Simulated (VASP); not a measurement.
# Gap, carriers and strain in TlBr (Pm-3m), part 4 of 7

Aim: the gap of TlBr, the masses at its band edges and their response to strain. The start is a cell from a database of measured crystal structures.

VASP 6.6.1, plane waves and PAW; the level of theory is named at each step.

So far, least gap on mesh and path (eV): step 3 (bands on a dense mesh, PBE) 1.86; step 5 (bands with spin-orbit coupling, PBE, spin-orbit coupling) 1.35.

## (7) Dielectric tensor, Born charges and zone-centre modes (continued)

Level of this step: PBE; plane waves and PAW (Tl_d, Br) (VASP).

Transverse limit, no LO-TO splitting. The modes at Γ (shares of kinetic energy by element, %):

```csv
mode,frequency (cm⁻¹),symmetry,IR,Tl %,Br %
1,-0.7,acoustic,2.4e-5,70,30
2,-0.7,acoustic,2.4e-5,70,30
3,-0.7,acoustic,2.4e-5,70,30
4,36.8,T1u,0.077,30,70
5,36.8,T1u,0.077,30,70
6,36.8,T1u,0.077,30,70
```

Displacements in mode 6 (36.8 cm⁻¹), the largest set to 1:
```
Tl1  0.00  0.00 -0.41
Br2  0.00  0.00  1.00
```

## (8) Bands on the mesh of the strain series

The unstrained gap is taken on the mesh of the strained cells, so that mesh errors cancel.

File INCAR:

```
SYSTEM = TlBr
PREC = Accurate
ENCUT = 400
EDIFF = 1E-06
NELM = 100
ISMEAR = 0
SIGMA = 0.02
LREAL = .FALSE.
ALGO = Normal
GGA = PE
NBANDS = 22
LORBIT = 11
LWAVE = .FALSE.
LCHARG = .FALSE.
KPAR = 4
ISIF = 2
```

File POSCAR:

```
TlBr
1.0
    3.9800000000      0.0000000000      0.0000000000
    0.0000000000      3.9800000000      0.0000000000
    0.0000000000      0.0000000000      3.9800000000
Tl Br
1 1
Direct
    0.0000000000      0.0000000000      0.0000000000
    0.5000000000      0.5000000000      0.5000000000
```

File KPOINTS:

```
Automatic mesh
0
Gamma
8 8 8
0 0 0
```

File KPOINTS_OPT:

```
Line mode
16
Line-mode
Reciprocal
  0.00000000   0.00000000   0.00000000 GAMMA
  0.00000000   0.50000000   0.00000000 X

  0.00000000   0.50000000   0.00000000 X
  0.50000000   0.50000000   0.00000000 M

  0.50000000   0.50000000   0.00000000 M
  0.00000000   0.00000000   0.00000000 GAMMA

  0.00000000   0.00000000   0.00000000 GAMMA
  0.50000000   0.50000000   0.50000000 R

  0.50000000   0.50000000   0.50000000 R
  0.00000000   0.50000000   0.00000000 X

  0.50000000   0.50000000   0.00000000 M
  0.50000000   0.50000000   0.50000000 R
```

Potentials, in the order of the species: Tl_d and Br (PBE family, release 64).

On the command line:

```sh
mpirun -np 4 vasp_std
```

The program printed:

```text
[... set-up lines as in an earlier step ...]
 entering main loop
       N       E                     dE             d eps       ncg     rms          rms(c)
DAV:   1     0.880186642012E+02    0.88019E+02   -0.81625E+03  1604   0.640E+02
DAV:   2    -0.233788436954E+01   -0.90357E+02   -0.86429E+02  1868   0.173E+02
DAV:   3    -0.577774637309E+01   -0.34399E+01   -0.34241E+01  1898   0.285E+01
DAV:   4    -0.579878713669E+01   -0.21041E-01   -0.21039E-01  1710   0.270E+00
DAV:   5    -0.579903145929E+01   -0.24432E-03   -0.24432E-03  1900   0.290E-01    0.279E+00
DAV:   6    -0.555694786876E+01    0.24208E+00   -0.28328E-01  1684   0.231E+00    0.163E+00
DAV:   7    -0.553224357047E+01    0.24704E-01   -0.10443E-01  1804   0.118E+00    0.860E-01
DAV:   8    -0.553291943168E+01   -0.67586E-03   -0.16215E-02  1732   0.627E-01    0.194E-01
DAV:   9    -0.553243010155E+01    0.48933E-03   -0.15936E-03  1782   0.175E-01    0.682E-02
DAV:  10    -0.553254513620E+01   -0.11503E-03   -0.24350E-04  1750   0.605E-02    0.189E-02
DAV:  11    -0.553254924891E+01   -0.41127E-05   -0.14472E-05  1840   0.208E-02    0.622E-03
DAV:  12    -0.553254955887E+01   -0.30996E-06   -0.16116E-06  1686   0.492E-03
   1 F= -.55325496E+01 E0= -.55325496E+01  d E =-.633152E-35
 Start KPOINTS_OPT (optional k-point list driver)
k-point batch [1-35\96]
       N       E                     dE             ncg
DAV:   1    -0.122795649783E+03   -0.12765E+05     1652
DAV:   2    -0.325942585885E+04   -0.31366E+04     1846
DAV:   3    -0.337281502202E+04   -0.11339E+03     1846
DAV:   4    -0.337347897900E+04   -0.66396E+00     1796
DAV:   5    -0.337348726860E+04   -0.82896E-02     1900
DAV:   6    -0.337348744212E+04   -0.17352E-03     1808
DAV:   7    -0.337348744630E+04   -0.41774E-05     1826
DAV:   8    -0.337348744647E+04   -0.17256E-06     1276
[...]
k-point batch [71-96\96]
       N       E                     dE             ncg
DAV:   1     0.582253044393E+04   -0.14825E+05     1216
DAV:   2     0.355616532401E+04   -0.22664E+04     1402
DAV:   3     0.348176751583E+04   -0.74398E+02     1434
DAV:   4     0.348134038901E+04   -0.42713E+00     1266
DAV:   5     0.348133472088E+04   -0.56681E-02     1370
DAV:   6     0.348133460100E+04   -0.11988E-03     1338
DAV:   7     0.348133459813E+04   -0.28763E-05     1264
DAV:   8     0.348133459799E+04   -0.13323E-06      924
```

Wall time 33 s (4 MPI ranks of AMD EPYC 7R43, shared host); peak memory 0.62 GiB.

OUTCAR, selected parts (step 8):

```text
   k-points           NKPTS =     35   k-points in BZ     NKDIM =     35   number of bands    NBANDS=     22

   NELECT =      20.0000    total number of electrons

 E-fermi :   2.5512

 k-point     2 :       0.1250    0.0000    0.0000
  band No.  band energies     occupation
    ...
      6      -7.5440      2.00000
      7      -2.4013      2.00000
      8       1.1462      2.00000
      9       1.1462      2.00000
     10       1.1655      2.00000
     11       8.1473      0.00000
     12       9.3933      0.00000
     13       9.3933      0.00000
     14       9.4944      0.00000
     15      10.4814      0.00000
    ...

  Total        0.4523593      0.4523593      0.4523593      0.0000000      0.0000000      0.0000000
  in kB       11.4959507     11.4959507     11.4959507      0.0000000      0.0000000      0.0000000
  external PRESSURE =      11.4959507 kB  Pullay stress =       0.0000000 kB

  FREE ENERGIE OF THE ION-ELECTRON SYSTEM (eV)
  ---------------------------------------------------
  free  energy   TOTEN  =        -5.5325495589 eV

  energy  without entropy=       -5.5325495589  energy(sigma->0) =       -5.53254956

[... 10 parts as in an earlier step ...]

[... 7 further parts left out ...]
```

Numbers from this step:

```yaml
scf_cycles: 12
bands: 22
irreducible_k_points: 35
free_energy_toten: -5.533 eV
fermi_energy: 2.551 eV
pressure: 1.150 GPa
least_gap_on_mesh_and_path: 1.861 eV
least_direct_gap_on_mesh_and_path: 1.861 eV
```

The electronic bands at the labelled points (eV, zero at the valence-band top; v1 is the highest filled band, c1 the lowest empty one):

```csv
point,v4,v3,v2,v1,c1,c2,c3,c4
Γ,-4.65,-1.30,-1.30,-1.30,7.02,7.02,7.23,7.23
0.47 of the way,-5.06,-1.09,-1.09,-0.97,4.30,6.57,6.57,7.34
X,-5.54,-0.80,-0.80,0.00,1.86,5.77,5.77,8.01
0.47 of the way,-5.07,-1.99,-0.99,-0.77,3.26,5.16,6.32,8.66
M,-3.75,-2.93,-2.93,-0.72,4.87,4.87,7.39,7.70
0.53 of the way,-5.00,-2.10,-0.95,-0.34,3.75,5.52,6.51,8.51
Γ,-4.65,-1.30,-1.30,-1.30,7.02,7.02,7.23,7.23
0.53 of the way,-4.63,-1.88,-1.88,-0.73,4.22,4.22,5.00,10.18
R,-2.75,-1.92,-1.92,-1.92,2.15,2.15,2.15,12.82
0.47 of the way,-4.33,-2.11,-1.50,-1.49,3.32,3.62,5.55,9.80
X,-5.54,-0.80,-0.80,0.00,1.86,5.77,5.77,8.01
jump to M,-3.75,-2.93,-2.93,-0.72,4.87,4.87,7.39,7.70
0.47 of the way,-3.39,-2.55,-2.55,-1.32,3.56,3.56,4.36,9.47
R,-2.75,-1.92,-1.92,-1.92,2.15,2.15,2.15,12.82
```

Of the projections kept (Tl, Br), the largest for each band there; the rest of the weight can lie on other orbitals:

```csv
point,v4,v3,v2,v1,c1,c2,c3,c4
Γ,Tl 0.88,Br 0.96,Br 0.96,Br 0.96,Br 0.55,Br 0.55,Tl 0.78,Tl 0.78
X,Tl 0.78,Br 0.98,Br 0.98,Br 0.63,Tl 0.78,Tl 0.90,Tl 0.90,Br 1.00
M,Tl 0.99,Br 0.89,Br 0.89,Br 1.00,Tl 0.55,Tl 0.55,Tl 1.00,Br 0.65
Γ,Tl 0.88,Br 0.96,Br 0.96,Br 0.96,Br 0.55,Br 0.55,Tl 0.78,Tl 0.78
R,Tl 1.00,Br 0.95,Br 0.95,Br 0.95,Tl 0.92,Tl 0.92,Tl 0.92,Br 0.72
X,Tl 0.78,Br 0.98,Br 0.98,Br 0.63,Tl 0.78,Tl 0.90,Tl 0.90,Br 1.00
```

The electronic bands as a text plot (rows in eV, shown from -5.5 to 7.2 only):

```
    7.0 |+++         ++  ++    +++++                      +
    6.4 |   ++     ++      ++++ +   +                +++
    5.9 | +   +++++           +++   ++              +   ++ +
    5.4 |  +      ++       +++ +     +++               ++
    4.8 |           +++++++   +       +++++        +  +   + +
    4.3 |   +        ++  +               + +      +        +
    3.8 |           +     ++++                      ++      ++
    3.2 |    +     +                      + +    +++ +       ++
    2.7 |     +   +                        +++  +++   ++      ++
    2.2 |      + +                           +++++      +      ++
    1.6 |       +                                        +
    1.1 |
    0.6 |
    0.0 |      ***                                      **
   -0.5 |    **   ** *****  ***     ******            **
   -1.0 | ***********     ******** *                 ********
   -1.5 |*        **      *   *********** **      *** *      **
   -2.1 |           **      **           *************        ***
   -2.6 |            *******                  **           ***  *
   -3.1 |              **                   **  **        *  ***
   -3.7 |              **                  *      *       ***
   -4.2 |             *  *                *        *
   -4.7 |***        **    ****************          **
   -5.3 |   ********                                  ****
         Γ      X      M          Γ            R        X|M     R
```

On this path the gap is direct, 1.86 eV, with the valence top at X and the conduction bottom at X.

## (9) Strained cell, atoms relaxed, strain hydrostatic -0.5 %

Strain can move atoms inside the cell where symmetry leaves them free, so a relaxation comes before the gap is read.

Changes to INCAR since step 8:

```diff
@@ -10,3 +10,3 @@
 GGA = PE
-NBANDS = 22
+NBANDS = 16
 LORBIT = 11
@@ -15,2 +15,5 @@
 KPAR = 4
+IBRION = 2
+NSW = 30
 ISIF = 2
+EDIFFG = -0.003
```

File POSCAR:

```
TlBr
1.0
    3.9601000000      0.0000000000      0.0000000000
    0.0000000000      3.9601000000      0.0000000000
    0.0000000000      0.0000000000      3.9601000000
Tl Br
1 1
Direct
    0.0000000000      0.0000000000      0.0000000000
    0.5000000000      0.5000000000      0.5000000000
```

KPOINTS is that of step 8.

On the command line:

```sh
mpirun -np 4 vasp_std
```

The program printed:

```text
[... set-up lines as in an earlier step ...]
 entering main loop
       N       E                     dE             d eps       ncg     rms          rms(c)
DAV:   1     0.817102821571E+02    0.81710E+02   -0.85946E+03  1160   0.878E+02
DAV:   2    -0.301665073104E+01   -0.84727E+02   -0.82514E+02  1432   0.203E+02
DAV:   3    -0.576802622203E+01   -0.27514E+01   -0.27481E+01  1312   0.330E+01
DAV:   4    -0.578090368448E+01   -0.12877E-01   -0.12877E-01  1464   0.280E+00
DAV:   5    -0.578104120518E+01   -0.13752E-03   -0.13752E-03  1344   0.271E-01    0.287E+00
DAV:   6    -0.554749116473E+01    0.23355E+00   -0.37343E-01  1200   0.315E+00    0.168E+00
DAV:   7    -0.552359849049E+01    0.23893E-01   -0.11928E-01  1232   0.157E+00    0.883E-01
DAV:   8    -0.552430970764E+01   -0.71122E-03   -0.15875E-02  1304   0.844E-01    0.167E-01
DAV:   9    -0.552404536906E+01    0.26434E-03   -0.12004E-03  1304   0.198E-01    0.703E-02
DAV:  10    -0.552416398143E+01   -0.11861E-03   -0.26128E-04  1264   0.869E-02    0.195E-02
DAV:  11    -0.552416427620E+01   -0.29477E-06   -0.28321E-05  1336   0.370E-02    0.659E-03
DAV:  12    -0.552416456977E+01   -0.29357E-06   -0.31294E-06  1248   0.889E-03
   1 F= -.55241646E+01 E0= -.55241646E+01  d E =-.552416E+01
 curvature:   0.00 expect dE= 0.000E+00 dE for cont linesearch  0.000E+00
 trial: gam= 0.00000 g(F)=  0.000E+00 g(S)=  0.000E+00 ort = 0.000E+00 (trialstep = 0.100E+01)
 search vector abs. value=  0.100E-09
 reached required accuracy - stopping structural energy minimisation
```

Run time: 9.4 s. Hardware: 4 MPI ranks; peak memory 0.54 GiB; 35 s of CPU time.

From OUTCAR (step 9):

```text
   ENCUT  =  400.0 eV  29.40 Ry    5.42 a.u.   6.46  6.46  6.46*2*pi/ulx,y,z

   NELECT =      20.0000    total number of electrons

 E-fermi :   2.6991

 k-point     1 :       0.0000    0.0000    0.0000
  band No.  band energies     occupation
    ...
      6      -7.4048      2.00000
      7      -2.1396      2.00000
      8       1.1767      2.00000
      9       1.1767      2.00000
     10       1.1767      2.00000
     11       9.5183      0.00000
     12       9.5183      0.00000
     13       9.8273      0.00000
     14       9.8273      0.00000
     15       9.8273      0.00000
    ...

  Total        0.6011406      0.6011406      0.6011406     -0.0000000     -0.0000000      0.0000000
  in kB       15.5084430     15.5084430     15.5084430     -0.0000000     -0.0000000      0.0000000
  external PRESSURE =      15.5084430 kB  Pullay stress =       0.0000000 kB

 POSITION                                       TOTAL-FORCE (eV/Angst)
 -----------------------------------------------------------------------------------
      0.00000      0.00000      0.00000         0.000000      0.000000      0.000000
      1.98005      1.98005      1.98005         0.000000      0.000000      0.000000
 -----------------------------------------------------------------------------------
    total drift:                                0.000000      0.000000      0.000000

  FREE ENERGIE OF THE ION-ELECTRON SYSTEM (eV)
  ---------------------------------------------------
  free  energy   TOTEN  =        -5.5241645698 eV

  energy  without entropy=       -5.5241645698  energy(sigma->0) =       -5.52416457

[... 5 parts as in an earlier step ...]

[... 12 further parts left out ...]
```

CONTCAR:

```
TlBr
   1.00000000000000
     3.9601000000000002    0.0000000000000000    0.0000000000000000
     0.0000000000000000    3.9601000000000002    0.0000000000000000
     0.0000000000000000    0.0000000000000000    3.9601000000000002
  Tl              Br
     1     1
Direct
     0.0000000000000000    0.0000000000000000    0.0000000000000000
     0.5000000000000000    0.5000000000000000    0.5000000000000000
```

The forces vanish from the start, and no atom moves.

Numbers from this step:

| Property | Result |
| --- | --- |
| bands | 16 |
| free energy (TOTEN) | -5.524 eV |
| Fermi energy | 2.699 eV |
| pressure | 1.551 GPa |
| gap on the k-mesh | 1.820 eV |
| least direct gap on the k-mesh | 1.820 eV |

## (10) Bands of the strained cell, strain hydrostatic -0.5 %

The gap is read at the strained, relaxed geometry.

Changes to INCAR since step 9:

```diff
@@ -10,3 +10,3 @@
 GGA = PE
-NBANDS = 16
+NBANDS = 22
 LORBIT = 11
@@ -15,5 +15,2 @@
 KPAR = 4
-IBRION = 2
-NSW = 30
 ISIF = 2
-EDIFFG = -0.003
```

POSCAR is that of step 9.

KPOINTS is that of step 9.

KPOINTS_OPT is that of step 8.

On the command line:

```sh
mpirun -np 4 vasp_std
```

The program printed:

```text
[... set-up lines as in an earlier step ...]
 entering main loop
       N       E                     dE             d eps       ncg     rms          rms(c)
DAV:   1     0.864879291302E+02    0.86488E+02   -0.83215E+03  1620   0.639E+02
DAV:   2    -0.254754973002E+01   -0.89035E+02   -0.85637E+02  1872   0.174E+02
DAV:   3    -0.576226725015E+01   -0.32147E+01   -0.32003E+01  1914   0.278E+01
DAV:   4    -0.578082129276E+01   -0.18554E-01   -0.18553E-01  1682   0.257E+00
DAV:   5    -0.578103952849E+01   -0.21824E-03   -0.21823E-03  1920   0.273E-01    0.287E+00
DAV:   6    -0.554739481928E+01    0.23364E+00   -0.27403E-01  1648   0.229E+00    0.169E+00
DAV:   7    -0.552383590753E+01    0.23559E-01   -0.10116E-01  1798   0.117E+00    0.872E-01
DAV:   8    -0.552450088844E+01   -0.66498E-03   -0.15368E-02  1732   0.616E-01    0.189E-01
DAV:   9    -0.552405318095E+01    0.44771E-03   -0.14827E-03  1746   0.173E-01    0.641E-02
DAV:  10    -0.552415978541E+01   -0.10660E-03   -0.22289E-04  1768   0.585E-02    0.169E-02
DAV:  11    -0.552416439518E+01   -0.46098E-05   -0.14513E-05  1852   0.210E-02    0.597E-03
DAV:  12    -0.552416459723E+01   -0.20204E-06   -0.18514E-06  1670   0.524E-03
   1 F= -.55241646E+01 E0= -.55241646E+01  d E =-.632269E-34
 Start KPOINTS_OPT (optional k-point list driver)
k-point batch [1-35\96]
       N       E                     dE             ncg
DAV:   1    -0.312034149707E+02   -0.13087E+05     1652
DAV:   2    -0.317755515281E+04   -0.31464E+04     1820
DAV:   3    -0.328983522441E+04   -0.11228E+03     1860
DAV:   4    -0.329048923451E+04   -0.65401E+00     1712
DAV:   5    -0.329049695627E+04   -0.77218E-02     2012
DAV:   6    -0.329049710725E+04   -0.15098E-03     1716
DAV:   7    -0.329049711100E+04   -0.37431E-05     1888
DAV:   8    -0.329049711114E+04   -0.14157E-06     1204
[...]
k-point batch [71-96\96]
       N       E                     dE             ncg
DAV:   1     0.625445002585E+04   -0.15141E+05     1200
DAV:   2     0.396175588614E+04   -0.22927E+04     1364
DAV:   3     0.388841542509E+04   -0.73340E+02     1438
DAV:   4     0.388800528618E+04   -0.41014E+00     1262
DAV:   5     0.388799995621E+04   -0.53300E-02     1378
DAV:   6     0.388799984721E+04   -0.10900E-03     1316
DAV:   7     0.388799984461E+04   -0.25996E-05     1234
DAV:   8     0.388799984447E+04   -0.14364E-06      956
```

The job ended after 30 s (4 MPI ranks; peak memory 0.6 GiB; 1.9 min of CPU time).

Parts of OUTCAR (step 10):

```text
   NELECT =      20.0000    total number of electrons

 E-fermi :   2.7137

 k-point     2 :       0.1250    0.0000    0.0000
  band No.  band energies     occupation
    ...
      6      -7.4039      2.00000
      7      -2.2848      2.00000
      8       1.2453      2.00000
      9       1.2453      2.00000
     10       1.2700      2.00000
     11       8.3272      0.00000
     12       9.5988      0.00000
     13       9.5988      0.00000
     14       9.6145      0.00000
     15      10.6368      0.00000
    ...

  Total        0.6017234      0.6017234      0.6017234     -0.0000000     -0.0000000      0.0000000
  in kB       15.5234779     15.5234779     15.5234779     -0.0000000     -0.0000000      0.0000000
  external PRESSURE =      15.5234779 kB  Pullay stress =       0.0000000 kB

 POSITION                                       TOTAL-FORCE (eV/Angst)
 -----------------------------------------------------------------------------------
      0.00000      0.00000      0.00000         0.000000      0.000000      0.000000
      1.98005      1.98005      1.98005         0.000000      0.000000      0.000000
 -----------------------------------------------------------------------------------
    total drift:                               -0.000000      0.000000      0.000000

  FREE ENERGIE OF THE ION-ELECTRON SYSTEM (eV)
  ---------------------------------------------------
  free  energy   TOTEN  =        -5.5241645972 eV

  energy  without entropy=       -5.5241645972  energy(sigma->0) =       -5.52416460

[... 11 parts as in an earlier step ...]

[... 6 further parts left out ...]
```

This step gave:

- bands: 22
- Fermi energy: 2.714 eV
- pressure: 1.552 GPa
- least gap on mesh and path: 1.820 eV
- least direct gap on mesh and path: 1.820 eV

Electronic bands along the path, in eV, zero at the valence-band top; v1 is the highest filled band, c1 the lowest empty one:

```csv
point,v4,v3,v2,v1,c1,c2,c3,c4
Γ,-4.69,-1.37,-1.37,-1.37,6.97,6.97,7.28,7.28
0.47 of the way,-5.12,-1.15,-1.15,-1.02,4.31,6.59,6.59,7.30
X,-5.63,-0.85,-0.85,0.00,1.82,5.76,5.76,7.95
0.53 of the way,-5.01,-2.29,-1.29,-0.81,3.53,5.08,6.48,8.64
M,-3.78,-3.04,-3.04,-0.77,4.89,4.89,7.43,7.69
0.47 of the way,-5.04,-2.36,-0.94,-0.46,3.53,5.39,6.51,8.71
Γ,-4.69,-1.37,-1.37,-1.37,6.97,6.97,7.28,7.28
0.47 of the way,-4.87,-1.89,-1.89,-0.46,4.67,4.67,4.83,9.77
R,-2.75,-2.00,-2.00,-2.00,2.08,2.08,2.08,12.91
0.47 of the way,-4.40,-2.19,-1.56,-1.54,3.28,3.60,5.57,9.82
X,-5.63,-0.85,-0.85,0.00,1.82,5.76,5.76,7.95
jump to M,-3.78,-3.04,-3.04,-0.77,4.89,4.89,7.43,7.69
0.53 of the way,-3.31,-2.54,-2.54,-1.51,3.25,3.25,3.88,9.97
R,-2.75,-2.00,-2.00,-2.00,2.08,2.08,2.08,12.91
```

Of the projections kept (Tl, Br), the largest for each band there; the rest of the weight can lie on other orbitals:

```csv
point,v4,v3,v2,v1,c1,c2,c3,c4
Γ,Tl 0.88,Br 0.96,Br 0.96,Br 0.96,Br 0.55,Br 0.55,Tl 0.78,Tl 0.78
X,Tl 0.77,Br 0.98,Br 0.98,Br 0.63,Tl 0.77,Tl 0.90,Tl 0.90,Br 1.00
M,Tl 0.99,Br 0.89,Br 0.89,Br 1.00,Tl 0.55,Tl 0.55,Tl 1.00,Br 0.66
Γ,Tl 0.88,Br 0.96,Br 0.96,Br 0.96,Br 0.55,Br 0.55,Tl 0.78,Tl 0.78
R,Tl 1.00,Br 0.94,Br 0.94,Br 0.94,Tl 0.91,Tl 0.91,Tl 0.91,Br 0.72
X,Tl 0.77,Br 0.98,Br 0.98,Br 0.63,Tl 0.77,Tl 0.90,Tl 0.90,Br 1.00
```

The electronic bands as a text plot (rows in eV, shown from -5.6 to 7.3 only):

```
    7.0 |+++         ++  ++    +++++                      +
    6.5 |   ++      +      ++++ +   +                +++
    5.9 | +   ++++++          +++   ++              +   ++ +
    5.4 |  +      ++       +++ +     ++                 +
    4.9 |           +++++++   +       +++++        +  ++  + +
    4.3 |   +        ++  +               + +      +        +
    3.8 |           +     ++++                      ++      ++
    3.2 |    +                            + +    +++ +       ++
    2.7 |     +    +                       +++  ++++  ++      ++
    2.2 |      + ++                          +++++      +      ++
    1.6 |       +                                        +
    1.1 |
    0.6 |
    0.0 |      ***                                      **
   -0.5 |    **   **  ****  ***     ******            **
   -1.1 | ************    *******  *                *********
   -1.6 |**       **      *   **********  **      *** **     **
   -2.1 |           **      **          **************        ***
   -2.7 |            *******                  ***          *** **
   -3.2 |              ***                  **   *        *  **
   -3.7 |              **                  *      *       ***
   -4.3 |             *  *                *        *
   -4.8 |***        **    ****************          **
   -5.4 |   ********                                  ****
         Γ      X      M          Γ            R        X|M     R
```

On this path the gap is direct, 1.82 eV, with the valence top at X and the conduction bottom at X.

(Continued in part 5 of 7.)

[Lines on the potential files, build, host, timing and source positions are cut from VASP's logs without a mark.]

[Logs are printed without paths, hosts, clocks, repeated set-up lines and the standing remarks that a program may print on its own settings, such as how far it seeks lower states.]

[Hosts, paths, dates, database ids (printed as entryN), source tags and the programs' standing remarks are cut or masked in the printed files.]

[In band tables of VASP the shares of atoms and orbitals are scaled to a sum of 1 inside the atoms' spheres.]

[Gaps and slopes under strain along one axis are those of the sampled path and mesh points; where strain splits equal valleys, another of them can be the edge.]
